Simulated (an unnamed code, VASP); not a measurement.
**GaN (P6_3mc) in two plane-wave programs**

Aim: how closely do two programs agree when they are given the same cell, functional and k mesh? The cell is taken from a series of runs on this material, whose earlier steps may have relaxed, scaled, displaced or heated it; both programs get it as it stands.

Calculated with the unnamed code; plane waves, with VASP 6.6.1 beside it; PBEsol.

### 1. Set-up

It takes space group P6_3mc (No. 186, hexagonal). Conventional cell: a = 3.183 Å, b = 3.183 Å, c = 5.185 Å, α = 90.00°, β = 90.00°, γ = 120.00°. Nearest to Ga lie 4 N at 1.95 Å. N has 4 Ga at 1.95 Å nearest. Farther neighbours and most contacts between anions are not listed.

### 2. The unnamed code: single point, PBEsol

The unnamed code runs on its PAW soft_1 files.

A single point takes one fixed geometry, so differences don't come from the geometry; what else differs is listed under the comparison.

input.yaml reads:

```yaml
crystal:
  lattice:
    - [3.182861909539, -2.886751403978e-09, 0.0]
    - [-1.59143095227, 2.756439271842, 0.0]
    - [0.0, 0.0, 5.18546213]
  atoms:
    - { symbol: Ga, position: [0.6666666666667, 0.3333333333333, 0.499179] }
    - { symbol: Ga, position: [0.3333333333333, 0.6666666666667, 0.999179] }
    - { symbol: "N", position: [0.6666666666667, 0.3333333333333, 0.875821] }
    - { symbol: "N", position: [0.3333333333333, 0.6666666666667, 0.375821] }
basis:
  ecutwfc: 500.0
  ecutrho_ratio: 4
  xc_grid: 2
  fft_grid_basis: typed
  precision: f64
kpoints:
  mp_grid: { grid: [6, 6, 4], shift: [0.5, 0.5, 0.5] }
  band_path: { path: [VBM, CBM], npoints: 1 }
hamiltonian:
  xc: pbesol
  pseudopotentials:
    kind: paw
    xc_functional: pbe
    paw:
      folder: soft_1
      "N": "soft_1/N.paw"
      Ga: "soft_1/Ga.paw"
scf:
  max_iter: 80
  self_checks: high
  occupations: { method: fixed }
output:
  forces: true
checkpoint:
  write: "../host.e500.run"
  compress: false
  write_wavefunctions: true
  write_every: 100000
```

Command:

```
$ dft run input.yaml --threads 32 --pin off --max-ram 84787MiB --backend cuda --events-out ev --progress --plain --runs-dir out --max-vram 78GiB
```

Numbers of over 12 decimals in the logs are rounded to 6 here.

The program printed:

```text
Warning: crystal.symmetry: narrowed to the stabiliser of the k-point mesh — unitary ops 12 → 4; excluded 8 operations that carry a point of the 6×6×4 mesh (shift [0.5, 0.5, 0.5]) off the mesh (the run samples exactly the mesh kpoints.mp_grid names, as under crystal.symmetry.detect: false, and its converged state has the mesh's symmetry, not the crystal's; ε∞, the Born charges and the force constants of a linear respo
Engine: dft, aarch64-unknown-linux-gnu
Pseudopotentials: kind: paw
Pseudopotential: Ga, paw, valence charge 13, recommended cutoff 420 eV (normal), soft_1/Ga.paw
Pseudopotential: N, paw, valence charge 5, recommended cutoff 420 eV (normal), soft_1/N.paw
Functional definition: PBEsol
  exchange = pbesol_x
  correlation = pbesol_c
device memory: the entry about to start is reckoned to put 0.7 GiB on a device that reports 167.6 GiB free (of which the cap on the GPU budget leaves the run 78.0 GiB)
GPU FFT provider: cuFFT
GPU libraries: cuBLAS 13.8.1, cuFFT 12.4.0, cuSOLVER 12.3.2
Crystal: 4 atoms, lattice volume = 45.494 Å³
Basis set: ecut = 500 eV, 1129 PW (Γ), exchange–correlation on 48×48×80 points (8 copies of the dense FFT grid, shifted against one another)
Bands: 22, of which v1, the nominal top of the filled ones, is band 18 counted from 1 (17 counted from 0)
Symmetry: 4 space group operations
k-points: 24 of 144 (time reversal used)
Non-local potential: Ga, projectors of the file, l = 0: 2, l = 1: 2, l = 2: 3, l = 3: 1
Non-local potential: N, projectors of the file, l = 0: 2, l = 1: 2, l = 2: 1
PAW form: soft (Blöchl's): semilocal exchange-correlation on the pseudo side does not see the compensation charge
PAW frozen core: Ga, regenerated for the run's functional, and the local potential with it (the file was generated under x = pbe(κ = 0.804, μ = 0.219515), c = pbe(β = 0.066725))
PAW frozen core: N, regenerated for the run's functional, and the local potential with it (the file was generated under x = pbe(κ = 0.804, μ = 0.219515), c = pbe(β = 0.066725))
PAW one-centre angular grid: Ga, 590 points (default); XC on 64 Gauss nodes
PAW one-centre angular grid: N, 110 points (default); XC on 64 Gauss nodes
Initial density: superposition of atomic densities (chi_scale 0.1, normalization cell, long waves kept (reshape's long-wave potential 0.00 eV rms))
Initial wavefunctions: pseudopotential atomic-orbital guess
GPU buffer pool allocated for 23040 grid points (all kernels)
GPU transforms: local potential and band sums: pruned to the plane-wave sphere, on 24×24×40
Functional: x = pbesol(κ = 0.804, μ = 0.123457), c = pbesol(β = 0.046)
SCF iter   1: F=—  HF=-8246.869215 eV  |Δ(HF+E_count)|=         —  Δρ=1.04e-1  dr2=4.21e0  Hψ=1920
preconditioner: auto → Resta (q_TF=auto, 2.624 Å⁻¹)  ε∞=4.9  [insulator: Δε(μ)=3.477 eV  Ē_g=16.825 eV  n_scr=22 (ndim 8)  ℏωp=33.0 eV  f_vac=0.000  ε∞_Penn≈4.9]
SCF iter   2: F=—  HF=-8245.833477 eV  |Δ(HF+E_count)|=    1.04e0  Δρ=4.59e-2  dr2=5.05e-1  Hψ=1011
SCF iter   3: F=—  HF=-8245.731535 eV  |Δ(HF+E_count)|=   1.02e-1  Δρ=1.66e-2  dr2=9.34e-2  Hψ=576
SCF iter   4: F=—  HF=-8245.710109 eV  |Δ(HF+E_count)|=   2.14e-2  Δρ=2.87e-3  dr2=4.69e-3  Hψ=1002
SCF iter   5: F=—  HF=-8245.708949 eV  |Δ(HF+E_count)|=   1.16e-3  Δρ=2.60e-3  dr2=1.75e-3  Hψ=1006
SCF iter   6: F=—  HF=-8245.709546 eV  |Δ(HF+E_count)|=   5.97e-4  Δρ=8.14e-4  dr2=2.18e-4  Hψ=979
SCF iter   7: F=—  HF=-8245.709634 eV  |Δ(HF+E_count)|=   8.77e-5  Δρ=1.55e-4  dr2=1.08e-5  Hψ=929
SCF iter   8: F=—  HF=-8245.709642 eV  |Δ(HF+E_count)|=   7.99e-6  Δρ=1.86e-5  dr2=1.31e-7  Hψ=953
SCF iter   9: F=-8245.709642 eV  HF=-8245.709642 eV  |Δ(HF+E_count)|=   1.35e-7  Δρ=2.04e-6  dr2=1.70e-9  Hψ=2635
SCF 1 converged in 9 iterations: F = -8245.709642 eV  dr2 = 1.70e-9
  greatest PAW one-centre occupation: 0.995 electrons in one spin orbital (limit 2), on the Ga atom at site 0 (counted from 0), in its partial waves of l = 2
device memory: the entry about to start is reckoned to put 0.7 GiB on a device that reports 170.8 GiB free (of which the cap on the GPU budget leaves the run 78.0 GiB)
NSCF: frozen V_eff on 24 k-points, pencils in batches of 32, up to order 88
the band table was solved once the SCF had ended and its energy, with any forces and stress, was formed, with the checks that follow a solve (2188 applications of the Hamiltonian). They found nothing against the state; the energy, forces and stress were not computed again (output.eigenvalues in the input reference)
device memory: the entry about to start is reckoned to put 1.2 GiB on a device that reports 170.5 GiB free (of which the cap on the GPU budget leaves the run 78.0 GiB)
NSCF: frozen V_eff on 52 k-points, pencils in batches of 32, up to order 100
device memory: the entry about to start is reckoned to put 1.2 GiB on a device that reports 170.5 GiB free (of which the cap on the GPU budget leaves the run 78.0 GiB)
NSCF: frozen V_eff on 52 k-points, pencils in batches of 32, up to order 100
device memory: the entry about to start is reckoned to put 1.2 GiB on a device that reports 170.5 GiB free (of which the cap on the GPU budget leaves the run 78.0 GiB)
NSCF: frozen V_eff on 52 k-points, pencils in batches of 32, up to order 100
device memory: the entry about to start is reckoned to put 2.3 GiB on a device that reports 170.5 GiB free (of which the cap on the GPU budget leaves the run 78.0 GiB)
NSCF: frozen V_eff on 8 k-points
device memory: the entry about to start is reckoned to put 1.4 GiB on a device that reports 170.5 GiB free (of which the cap on the GPU budget leaves the run 78.0 GiB)
NSCF: frozen V_eff on 5 k-points
device memory: the entry about to start is reckoned to put 1.4 GiB on a device that reports 170.5 GiB free (of which the cap on the GPU budget leaves the run 78.0 GiB)
NSCF: frozen V_eff on 5 k-points
device memory: the entry about to start is reckoned to put 1.4 GiB on a device that reports 170.5 GiB free (of which the cap on the GPU budget leaves the run 78.0 GiB)
NSCF: frozen V_eff on 5 k-points
device memory: the entry about to start is reckoned to put 1.4 GiB on a device that reports 170.4 GiB free (of which the cap on the GPU budget leaves the run 78.0 GiB)
NSCF: frozen V_eff on 5 k-points
device memory: the entry about to start is reckoned to put 1.4 GiB on a device that reports 170.4 GiB free (of which the cap on the GPU budget leaves the run 78.0 GiB)
NSCF: frozen V_eff on 5 k-points
device memory: the entry about to start is reckoned to put 1.4 GiB on a device that reports 170.4 GiB free (of which the cap on the GPU budget leaves the run 78.0 GiB)
NSCF: frozen V_eff on 5 k-points
device memory: the entry about to start is reckoned to put 0.6 GiB on a device that reports 170.4 GiB free (of which the cap on the GPU budget leaves the run 78.0 GiB)
NSCF: frozen V_eff on 2 k-points
SCF converged after 9 iterations
Free energy (F): -8245.709642 eV
Harris-Foulkes:  -8245.709642 eV  (|F-HF|=6.75e-10)
Internal energy: -8245.709642 eV  (E = F + TS)
E sigma→0 (E₀):  -8245.709642 eV
Fermi energy:    9.497828 eV
--- Per-component energies (eV) ---
  E_band       = -13.635058
  E_kinetic    = 480.781943
  E_local      = -2826.528373  (includes V_loc(G=0)·N_el)
  E_nonlocal   = -106.908232
  E_hartree    = 1786.614064
  E_xc         = -242.605969
  E_vxc        = -261.295679  (∫ρ·V_xc dr)
  E_paw        = -4160.883122  (= ΣΔE_a)
  E_vpaw       = -872.913905  (= ΣTr[D̂ρ^β])
  E_aug_tail   = 0.000036  (compensation charges beyond the density's cutoff)
  E_ewald      = -3177.962144
  E_core_change = 1.782156  (= ΣΔE_core)
  E_smearing   = -0.000000  (= −TS)
  E_closure    = -0.000000  (closes the sum)
  Σ components = -8245.709642   (vs F -8245.709642, Δ=0.00e0)
--- Forces (eV/Å), atoms counted from 1 ---
  atom   1  Ga     0.00017331    -0.00010006     0.00071428
  atom   2  Ga    -0.00017331     0.00010006     0.00071428
  atom   3  N      0.00118127    -0.00068201    -0.00071324
  atom   4  N     -0.00118127     0.00068201    -0.00071324
  max |Σ_I F_I| component: 2.08e-6 eV/Å
--- Band table (eV; the first three rows and the last of 24) ---
  k-point 0: bands = ["-6.1584", "-5.4309", "-3.8479", "-3.8306", "-3.7907", "-3.7798", "-3.7514", "-3.6085", "-3.6004", "-3.5395", "-3.5016", "-2.2531", "3.0265", "7.3433", "7.7759", "8.3139", "9.261
  k-point 1: bands = ["-5.8734", "-5.5620", "-3.8298", "-3.8166", "-3.8029", "-3.7894", "-3.6890", "-3.5879", "-3.5602", "-3.5323", "-3.4936", "-3.0261", "4.6503", "6.5691", "7.8003", "8.4057", "8.653
  k-point 2: bands = ["-5.7130", "-5.3369", "-3.8030", "-3.7941", "-3.7214", "-3.6802", "-3.6376", "-3.6053", "-3.5653", "-3.5073", "-3.3103", "-1.8413", "3.6258", "5.2065", "5.9174", "7.1938", "8.595
  k-point 23: bands = ["-5.4049", "-5.3219", "-3.8217", "-3.7780", "-3.7268", "-3.6575", "-3.6143", "-3.5623", "-3.5185", "-3.5032", "-2.4689", "-2.0736", "3.0619", "3.6116", "6.8828", "7.4015", "8.05
```

Run time: 2.2 s. Hardware: 1 × NVIDIA GB200 (shared by up to 2 runs) with 32 threads of Arm Neoverse V2, shared host; peak memory 1 GiB.

In the SCF lines HF is the Harris–Foulkes energy and dr2 the Hartree energy of the density residual, in eV; the loop may stop once dr2 is under the threshold and the program's other checks hold. Hψ counts applications of the Hamiltonian.

[end of part 1 of 2]

[Lines on the potential files, build, host, timing and source positions are cut from VASP's logs without a mark.]

[Logs are printed without paths, hosts, clocks, repeated set-up lines and the standing remarks that a program may print on its own settings, such as how far it seeks lower states.]

[Hosts, paths, dates, database ids (printed as entryN), source tags and the programs' standing remarks are cut or masked in the printed files.]

[VASP runs that did not converge can be left out without a line of their own.]
